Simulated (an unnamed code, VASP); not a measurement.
# Cross-check of Zn3N2 (Ia-3) between VASP and the unnamed code

One calculation is typed for both programs; each brings its own data sets. How far apart do they land? Of the first pair: The structure shown is the start of the unnamed-code relaxation below; VASP solves that cell, so the two are compared at the walk's first step.

Program: the unnamed code. Level of theory: plane waves, with VASP 6.6.1 beside it; PBEsol. Results are calculated unless marked as measured.

## 1. The structure

It takes space group Ia-3 (No. 206, cubic). The conventional cell has a = 9.731 Å, b = 9.731 Å, c = 9.731 Å, α = 90.00°, β = 90.00°, γ = 90.00°. Zn has 4 N at 1.99 to 2.27 Å nearest. Nearest to N lie 6 Zn at 1.99 to 2.27 Å. Nearest to N lie 6 Zn at 2.11 Å. Farther neighbours and most contacts between anions are not listed.

Structure file:

```
Zn N
1.0
    -4.86570    4.86570    4.86570
     4.86570   -4.86570    4.86570
     4.86570    4.86570   -4.86570
Zn N
24 16
Direct
  0.27639 0.02409 0.04819
  0.74770 0.22361 0.27180
  0.02410 0.47591 0.75230
  0.47590 0.22820 0.45181
  0.45181 0.47590 0.22820
  0.02409 0.04819 0.27639
  0.27180 0.74770 0.22361
  0.47591 0.75230 0.02410
  0.75230 0.02410 0.47591
  0.22361 0.27180 0.74770
  0.04819 0.27639 0.02409
  0.22820 0.45181 0.47590
  0.52409 0.24770 0.97590
  0.72820 0.25230 0.77639
  0.97591 0.95181 0.72361
  0.54819 0.52410 0.77180
  0.52410 0.77180 0.54819
  0.97590 0.52409 0.24770
  0.25230 0.77639 0.72820
  0.72361 0.97591 0.95181
  0.24770 0.97590 0.52409
  0.77639 0.72820 0.25230
  0.95181 0.72361 0.97591
  0.77180 0.54819 0.52410
  0.72912 0.47912 0.25000
  0.75000 0.77088 0.02088
  0.02088 0.75000 0.77088
  0.25000 0.72912 0.47912
  0.47912 0.25000 0.72912
  0.77088 0.02088 0.75000
  0.27088 0.52088 0.75000
  0.25000 0.22912 0.97912
  0.97912 0.25000 0.22912
  0.75000 0.27088 0.52088
  0.52088 0.75000 0.27088
  0.22912 0.97912 0.25000
  0.50000 0.00000 0.00000
  0.00000 0.00000 0.50000
  0.00000 0.50000 0.00000
  0.50000 0.50000 0.50000
```

## 2. The unnamed code: relaxation, PBEsol

The unnamed code runs on its PAW soft_1 files.

The two programs are compared at the cell with which this relaxation starts, whose forces are those of its first step.

Contents of input.yaml:

```yaml
crystal:
  lattice:
    - [-4.8657039, 4.8657039, 4.8657039]
    - [4.8657039, -4.8657039, 4.8657039]
    - [4.8657039, 4.8657039, -4.8657039]
  atoms:
    - { symbol: Zn, position: [0.27639289, 0.02409417, 0.04818938] }
    - { symbol: Zn, position: [0.74770128, 0.22360711, 0.27179649] }
    - { symbol: Zn, position: [0.02409521, 0.47590583, 0.75229872] }
    - { symbol: Zn, position: [0.47590479, 0.22820351, 0.45181062] }
    - { symbol: Zn, position: [0.45181062, 0.47590479, 0.22820351] }
    - { symbol: Zn, position: [0.02409417, 0.04818938, 0.27639289] }
    - { symbol: Zn, position: [0.27179649, 0.74770128, 0.22360711] }
    - { symbol: Zn, position: [0.47590583, 0.75229872, 0.02409521] }
    - { symbol: Zn, position: [0.75229872, 0.02409521, 0.47590583] }
    - { symbol: Zn, position: [0.22360711, 0.27179649, 0.74770128] }
    - { symbol: Zn, position: [0.04818938, 0.27639289, 0.02409417] }
    - { symbol: Zn, position: [0.22820351, 0.45181062, 0.47590479] }
    - { symbol: Zn, position: [0.52409417, 0.24770128, 0.97590479] }
    - { symbol: Zn, position: [0.72820351, 0.25229872, 0.77639289] }
    - { symbol: Zn, position: [0.97590583, 0.95181062, 0.72360711] }
    - { symbol: Zn, position: [0.54818938, 0.52409521, 0.77179649] }
    - { symbol: Zn, position: [0.52409521, 0.77179649, 0.54818938] }
    - { symbol: Zn, position: [0.97590479, 0.52409417, 0.24770128] }
    - { symbol: Zn, position: [0.25229872, 0.77639289, 0.72820351] }
    - { symbol: Zn, position: [0.72360711, 0.97590583, 0.95181062] }
    - { symbol: Zn, position: [0.24770128, 0.97590479, 0.52409417] }
    - { symbol: Zn, position: [0.77639289, 0.72820351, 0.25229872] }
    - { symbol: Zn, position: [0.95181062, 0.72360711, 0.97590583] }
    - { symbol: Zn, position: [0.77179649, 0.54818938, 0.52409521] }
    - { symbol: "N", position: [0.72912153, 0.47912153, 0.25] }
    - { symbol: "N", position: [0.75, 0.77087847, 0.02087847] }
    - { symbol: "N", position: [0.02087847, 0.75, 0.77087847] }
    - { symbol: "N", position: [0.25, 0.72912153, 0.47912153] }
    - { symbol: "N", position: [0.47912153, 0.25, 0.72912153] }
    - { symbol: "N", position: [0.77087847, 0.02087847, 0.75] }
    - { symbol: "N", position: [0.27087847, 0.52087847, 0.75] }
    - { symbol: "N", position: [0.25, 0.22912153, 0.97912153] }
    - { symbol: "N", position: [0.97912153, 0.25, 0.22912153] }
    - { symbol: "N", position: [0.75, 0.27087847, 0.52087847] }
    - { symbol: "N", position: [0.52087847, 0.75, 0.27087847] }
    - { symbol: "N", position: [0.22912153, 0.97912153, 0.25] }
    - { symbol: "N", position: [0.5, 0.0, 0.0] }
    - { symbol: "N", position: [0.0, 0.0, 0.5] }
    - { symbol: "N", position: [0.0, 0.5, 0.0] }
    - { symbol: "N", position: [0.5, 0.5, 0.5] }
basis:
  ecutwfc: 420
  xc_grid: 2
hamiltonian:
  xc: pbesol
  pseudopotentials: { kind: paw, paw: { folder: soft_1 }, xc_functional: pbe }
kpoints:
  mp_grid: { grid: [6, 6, 6] }
scf:
  occupations: { method: fermi_dirac, width: 0.05 }
  max_iter: 150
output:
  forces: true
  stress: true
relax:
  f_tol: 0.01
  max_steps: 60
  cell: {}
checkpoint:
  write: "../pbesol.run"
  compress: false
  write_wavefunctions: false
  write_every: 100000
```

On the command line:

```sh
dft run input.yaml --threads 4 --pin off --max-ram 7536MiB --backend cpu --events-out ev --progress --plain --runs-dir out
```

Numbers of over 12 decimals in the logs are rounded to 6 here.

Log:

```text
Engine: dft, x86_64-unknown-linux-gnu
Pseudopotentials: kind: paw
Pseudopotential: Zn, paw, valence charge 12, recommended cutoff 420 eV (normal), soft_1/Zn.paw
Pseudopotential: N, paw, valence charge 5, recommended cutoff 420 eV (normal), soft_1/N.paw
Functional definition: PBEsol
  exchange = pbesol_x
  correlation = pbesol_c
Crystal: 40 atoms, lattice volume = 460.784 Å³
Basis set: ecut = 420 eV, 8949 PW (Γ), exchange–correlation on 120×120×120 points (8 copies of the dense FFT grid, shifted against one another)
Bands: 224, of which v1, the nominal top of the filled ones, is band 184 counted from 1 (183 counted from 0)
Symmetry: 24 space group operations
Space group: Ia-3 (ITA 206), of the structure as read, at distance tolerance 7.7e-5 Å
k-points: 18 of 216
Non-local potential: Zn, projectors of the file, l = 0: 2, l = 1: 2, l = 2: 3, l = 3: 1
Non-local potential: N, projectors of the file, l = 0: 2, l = 1: 2, l = 2: 1
PAW form: soft (Blöchl's): semilocal exchange-correlation on the pseudo side does not see the compensation charge
PAW frozen core: Zn, regenerated for the run's functional, and the local potential with it (the file was generated under x = pbe(κ = 0.804, μ = 0.219515), c = pbe(β = 0.066725))
PAW frozen core: N, regenerated for the run's functional, and the local potential with it (the file was generated under x = pbe(κ = 0.804, μ = 0.219515), c = pbe(β = 0.066725))
PAW one-centre angular grid: Zn, 590 points (default); XC on 64 Gauss nodes
PAW one-centre angular grid: N, 110 points (default); XC on 64 Gauss nodes
Initial density: superposition of atomic densities (chi_scale 0.1, normalization cell, long waves kept (reshape's long-wave potential 0.00 eV rms))
Initial wavefunctions: pseudopotential atomic-orbital guess
Functional: x = pbesol(κ = 0.804, μ = 0.123457), c = pbesol(β = 0.046)
SCF iter   1: F=—  HF=-84799.458913 eV  |F-HF|=—  |Δ(HF+E_count)|=         —  Δρ=5.63e-2  dr2=1.43e1  ethr=3.10e-3  ⟨swp⟩=6.1  Hψ=17455  notcnv=0  defer=83
preconditioner: auto → Resta (q_TF=auto, 2.628 Å⁻¹)  ε∞=9.2  [insulator: Δε(μ)=0.259 eV  Ē_g=11.592 eV  σ=0.050 eV  W_gap=0.69  n_scr=140 (ndim 8)  ℏωp=33.2 eV  f_vac=0.000  D(μ)=0.09/eV (n_scr^D=0)  ε∞_Penn≈9.2]
SCF iter   2: F=—  HF=-84796.808437 eV  |F-HF|=—  |Δ(HF+E_count)|=    2.65e0  Δρ=2.72e-2  dr2=4.05e0  ethr=3.10e-3  ⟨swp⟩=2.9  Hψ=7588  notcnv=0  defer=596
SCF iter   3: F=—  HF=-84796.026403 eV  |F-HF|=—  |Δ(HF+E_count)|=   7.82e-1  Δρ=1.34e-2  dr2=4.79e-1  ethr=1.10e-3  ⟨swp⟩=2.0  Hψ=6768  notcnv=0  defer=596
SCF iter   4: F=—  HF=-84795.802870 eV  |F-HF|=—  |Δ(HF+E_count)|=   2.24e-1  Δρ=3.92e-3  dr2=5.58e-2  ethr=1.30e-4  ⟨swp⟩=2.1  Hψ=7785  notcnv=0  defer=605
SCF iter   5: F=—  HF=-84795.797018 eV  |F-HF|=—  |Δ(HF+E_count)|=   5.85e-3  Δρ=7.94e-4  dr2=3.18e-3  ethr=1.52e-5  ⟨swp⟩=2.1  Hψ=6743  notcnv=0  defer=605
SCF iter   6: F=—  HF=-84795.798133 eV  |F-HF|=—  |Δ(HF+E_count)|=   1.12e-3  Δρ=2.31e-4  dr2=3.14e-4  ethr=8.63e-7  ⟨swp⟩=2.6  Hψ=6691  notcnv=0  defer=605
SCF iter   7: F=—  HF=-84795.798136 eV  |F-HF|=—  |Δ(HF+E_count)|=   2.88e-6  Δρ=6.45e-5  dr2=9.61e-6  ethr=8.52e-8  ⟨swp⟩=2.0  Hψ=6208  notcnv=0  defer=605
SCF iter   8: F=—  HF=-84795.798507 eV  |F-HF|=—  |Δ(HF+E_count)|=   3.70e-4  Δρ=2.98e-5  dr2=2.49e-6  ethr=2.61e-9  ⟨swp⟩=2.0  Hψ=6508  notcnv=0  defer=605
SCF iter   9: F=—  HF=-84795.798506 eV  |F-HF|=—  |Δ(HF+E_count)|=   1.73e-7  Δρ=4.69e-6  dr2=1.55e-7  ethr=6.76e-10  ⟨swp⟩=3.0  Hψ=7425  notcnv=0  defer=605
SCF iter  10: F=-84795.798506 eV  HF=-84795.798506 eV  |F-HF|=4.16e-9  |Δ(HF+E_count)|=   5.24e-9  Δρ=1.17e-6  dr2=1.18e-8  ethr=2.72e-11  ⟨swp⟩=4.0  Hψ=12560  notcnv=0
SCF 1 converged in 10 iterations: F = -84795.798506 eV  dr2 = 1.18e-8
  greatest PAW one-centre occupation: 0.986 electrons in one spin orbital (limit 2), on the Zn atom at site 19 (counted from 0), in its partial waves of l = 2
relax step   1: F+E_penalty+E_count = -84795.79850638 eV  Δ(F+E_penalty+E_count) = +0.000e0 eV  max|allowed force component| = 3.457e-2 eV/Å  Δτ_max = 0.0000 Å  P = -2.030 GPa  Ω = 460.784 Å³  (10 SCF iters, dr2 threshold 1.00e-7 eV, accepted)
Crystal: 40 atoms, lattice volume = 457.265 Å³
Basis set: ecut = 420 eV, 8853 PW (Γ), exchange–correlation on 120×120×120 points (8 copies of the dense FFT grid, shifted against one another)
Initial density: handed on by an earlier stage of this run
Initial wavefunctions: those handed on with the density
iter 1 solved again at ethr=1.22e-6 eV; its pass at ethr=3.10e-3 eV (dr2=4.50e-3 eV) is discarded
SCF iter   1: F=—  HF=-84795.840005 eV  |F-HF|=—  |Δ(HF+E_count)|=         —  Δρ=1.04e-3  dr2=5.77e-3  ethr=1.22e-6  ⟨swp⟩=3.3  Hψ=16940  notcnv=0
[...]
SCF iter   1: F=—  HF=-84795.842873 eV  |F-HF|=—  |Δ(HF+E_count)|=         —  Δρ=6.88e-5  dr2=5.44e-6  ethr=9.00e-8  ⟨swp⟩=4.1  Hψ=31045  notcnv=0
preconditioner: auto → Resta (q_TF=auto, 2.634 Å⁻¹)  ε∞=9.5  [insulator: Δε(μ)=0.631 eV  Ē_g=11.484 eV  σ=0.050 eV  W_gap=0.95  n_scr=140 (ndim 8)  ℏωp=33.4 eV  f_vac=0.003  D(μ)=0.18/eV (n_scr^D=0)  ε∞_Penn≈9.5]
SCF iter   2: F=—  HF=-84795.843223 eV  |F-HF|=—  |Δ(HF+E_count)|=   3.49e-4  Δρ=7.53e-5  dr2=1.09e-5  ethr=1.48e-9  ⟨swp⟩=2.0  Hψ=7297  notcnv=0
[...]
SCF converged after 6 iterations
Free energy (F): -84795.843221 eV
Harris-Foulkes:  -84795.843221 eV  (|F-HF|=2.91e-11)
Internal energy: -84795.840778 eV  (E = F + TS)
E sigma→0 (E₀):  -84795.842000 eV
Entropy (-TS):   -0.002444 eV (-0.061 meV/atom)
Fermi energy:    10.245450 eV
--- Per-component energies (eV) ---
  E_band       = 1473.961274
  E_kinetic    = 5571.868649
  E_local      = -45561.411266  (includes V_loc(G=0)·N_el)
  E_nonlocal   = 20308.862440
  E_hartree    = 16993.120325
  E_xc         = -2804.818257
  E_vxc        = -2427.939384  (∫ρ·V_xc dr)
  E_paw        = -46616.671214  (= ΣΔE_a)
  E_vpaw       = -10403.668170  (= ΣTr[D̂ρ^β])
  E_aug_tail   = 0.007947  (compensation charges beyond the density's cutoff)
  E_ewald      = -32706.385523
  E_core_change = 19.586121  (= ΣΔE_core)
  E_smearing   = -0.002444  (= −TS)
  E_closure    = -0.000000  (closes the sum)
  Σ components = -84795.843221   (vs F -84795.843221, Δ=0.00e0)
--- Forces (eV/Å), atoms counted from 1 ---
  atom   1  Zn    -0.00030708    -0.00015670     0.00028836
  atom   2  Zn    -0.00028836    -0.00030708     0.00015670
  atom   3  Zn     0.00030708    -0.00015670    -0.00028836
  atom   4  Zn     0.00030708     0.00015670     0.00028836
  atom   5  Zn     0.00028836     0.00030708     0.00015670
  atom   6  Zn    -0.00015670     0.00028836    -0.00030708
  atom   7  Zn     0.00015670    -0.00028836    -0.00030708
  atom   8  Zn    -0.00015670    -0.00028836     0.00030708
  atom   9  Zn    -0.00028836     0.00030708    -0.00015670
  atom  10  Zn    -0.00030708     0.00015670    -0.00028836
  atom  11  Zn     0.00028836    -0.00030708    -0.00015670
  atom  12  Zn     0.00015670     0.00028836     0.00030708
  atom  13  Zn     0.00015670     0.00028836    -0.00030708
  atom  14  Zn    -0.00015670     0.00028836     0.00030708
  atom  15  Zn     0.00015670    -0.00028836     0.00030708
  atom  16  Zn    -0.00028836    -0.00030708    -0.00015670
  atom  17  Zn    -0.00030708    -0.00015670    -0.00028836
  atom  18  Zn    -0.00030708     0.00015670     0.00028836
  atom  19  Zn     0.00028836     0.00030708    -0.00015670
  atom  20  Zn     0.00030708     0.00015670    -0.00028836
  atom  21  Zn     0.00028836    -0.00030708     0.00015670
  atom  22  Zn     0.00030708    -0.00015670     0.00028836
  atom  23  Zn    -0.00028836     0.00030708     0.00015670
  atom  24  Zn    -0.00015670    -0.00028836    -0.00030708
[...]
atom  33  N      0.00000000     0.00013123    -0.00000000
  atom  34  N     -0.00013123     0.00000000     0.00000000
  atom  35  N     -0.00000000    -0.00013123    -0.00000000
  atom  36  N      0.00000000     0.00000000     0.00013123
  atom  37  N      0.00000000    -0.00000000    -0.00000000
  atom  38  N     -0.00000000    -0.00000000     0.00000000
  atom  39  N     -0.00000000    -0.00000000     0.00000000
  atom  40  N      0.00000000    -0.00000000    -0.00000000
  max |Σ_I F_I| component: 4.29e-18 eV/Å
--- Stress (GPa, compression-positive) ---
       -0.027336      -0.000000       0.000000
       -0.000000      -0.027336      -0.000000
       -0.000000       0.000000      -0.027336
  P = ⅓ Tr σ = -0.0273 GPa (-0.273 kbar)
--- Relaxed structure (5 steps of the walk, 5 accepted, 1 SCFs on fresh bases) ---
  F+E_penalty+E_count = -84795.84322142 eV   max|allowed force component| = 3.071e-4 eV/Å   (the final SCF, on the basis selected at the relaxed cell)
  cell:  # Å, volume = 454.8529 Å³
    - [-4.844738, 4.844738, 4.844738]
    - [4.844738, -4.844738, 4.844738]
    - [4.844738, 4.844738, -4.844738]
  atoms:
    - { symbol: Zn, position: [0.277187, 0.025944, 0.048689] }
    - { symbol: Zn, position: [0.748756, 0.222813, 0.271502] }
    - { symbol: Zn, position: [0.022745, 0.474056, 0.751244] }
    - { symbol: Zn, position: [0.477255, 0.228498, 0.451311] }
    - { symbol: Zn, position: [0.451311, 0.477255, 0.228498] }
    - { symbol: Zn, position: [0.025944, 0.048689, 0.277187] }
    - { symbol: Zn, position: [0.271502, 0.748756, 0.222813] }
    - { symbol: Zn, position: [0.474056, 0.751244, 0.022745] }
    - { symbol: Zn, position: [0.751244, 0.022745, 0.474056] }
    - { symbol: Zn, position: [0.222813, 0.271502, 0.748756] }
    - { symbol: Zn, position: [0.048689, 0.277187, 0.025944] }
    - { symbol: Zn, position: [0.228498, 0.451311, 0.477255] }
    - { symbol: Zn, position: [0.525944, 0.248756, 0.977255] }
    - { symbol: Zn, position: [0.728498, 0.251244, 0.777187] }
    - { symbol: Zn, position: [0.974056, 0.951311, 0.722813] }
    - { symbol: Zn, position: [0.548689, 0.522745, 0.771502] }
    - { symbol: Zn, position: [0.522745, 0.771502, 0.548689] }
    - { symbol: Zn, position: [0.977255, 0.525944, 0.248756] }
    - { symbol: Zn, position: [0.251244, 0.777187, 0.728498] }
    - { symbol: Zn, position: [0.722813, 0.974056, 0.951311] }
    - { symbol: Zn, position: [0.248756, 0.977255, 0.525944] }
    - { symbol: Zn, position: [0.777187, 0.728498, 0.251244] }
    - { symbol: Zn, position: [0.951311, 0.722813, 0.974056] }
    - { symbol: Zn, position: [0.771502, 0.548689, 0.522745] }
    - { symbol: N, position: [0.729998, 0.479998, 0.25] }
    - { symbol: N, position: [0.750000, 0.770002, 0.020002] }
    - { symbol: N, position: [0.020002, 0.750000, 0.770002] }
    - { symbol: N, position: [0.25, 0.729998, 0.479998] }
    - { symbol: N, position: [0.479998, 0.25, 0.729998] }
    - { symbol: N, position: [0.770002, 0.020002, 0.750000] }
    - { symbol: N, position: [0.270002, 0.520002, 0.75] }
    - { symbol: N, position: [0.25, 0.229998, 0.979998] }
    - { symbol: N, position: [0.979998, 0.25, 0.229998] }
    - { symbol: N, position: [0.75, 0.270002, 0.520002] }
    - { symbol: N, position: [0.520002, 0.75, 0.270002] }
    - { symbol: N, position: [0.229998, 0.979998, 0.25] }
    - { symbol: N, position: [0.5, 0.0, 0.0] }
    - { symbol: N, position: [0.0, 0.0, 0.5] }
    - { symbol: N, position: [0.0, 0.5, 0.0] }
    - { symbol: N, position: [0.5, 0.5, 0.5] }
```

Wall time 1.9 min (4 threads of Intel Xeon 6975P-C (Granite Rapids), shared host); peak memory 3.1 GiB.

The column dr2 measures how far the density is from self-consistency, as an energy; F and HF (Harris–Foulkes) agree once it is small.

[end of part 1 of 2]

[Lines on the potential files, build, host, timing and source positions are cut from VASP's logs without a mark.]

[Logs are printed without paths, hosts, clocks, repeated set-up lines and the standing remarks that a program may print on its own settings, such as how far it seeks lower states.]

[Hosts, paths, dates, database ids (printed as entryN), source tags and the programs' standing remarks are cut or masked in the printed files.]

[VASP runs that did not converge can be left out without a line of their own.]
